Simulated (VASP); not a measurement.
A run of VASP 6.6.1:

File INCAR:

```
PREC = Accurate
ENCUT = 520
EDIFF = 1E-7
ISMEAR = -1
SIGMA = 0.05
LREAL = False
LASPH = True
NELM = 120
ALGO = Normal
ISIF = 2
LWAVE = False
LCHARG = False
ISPIN = 2
MAGMOM = 1 2
LORBIT = 11
LMAXMIX = 4
GGA = PE
NBANDS = 22
```

Contents of KPOINTS:

```
Automatic mesh
0
Gamma
  9 9 9
```

POSCAR

```
VOs
1.0
    3.0165735900      0.0000000000      0.0000000000
    0.0000000000      3.0165735900      0.0000000000
    0.0000000000      0.0000000000      3.0165735900
Os V
1 1
Direct
    0.5000000000      0.5000000000      0.5000000000
    0.0000000000      0.0000000000      0.0000000000
```

Potentials or basis: VASP PAW PBE potentials, release 64 (Os, V_sv).

The run is started by

```bash
$ cat potpaw_PBE.64/Os/POTCAR potpaw_PBE.64/V_sv/POTCAR > POTCAR
$ mpirun -np 1 vasp_std > vasp.out
```

Hardware: 1 thread of Intel(R) Xeon(R) Platinum 8488C (Sapphire Rapids), on a shared host.

Problem. How long does it take, and how much memory?

Solution. Run time: 24 s on 1 thread of Intel(R) Xeon(R) Platinum 8488C (Sapphire Rapids) (shared host), peak memory 0.17 GiB. Counts: scf iterations 18, k points 35.
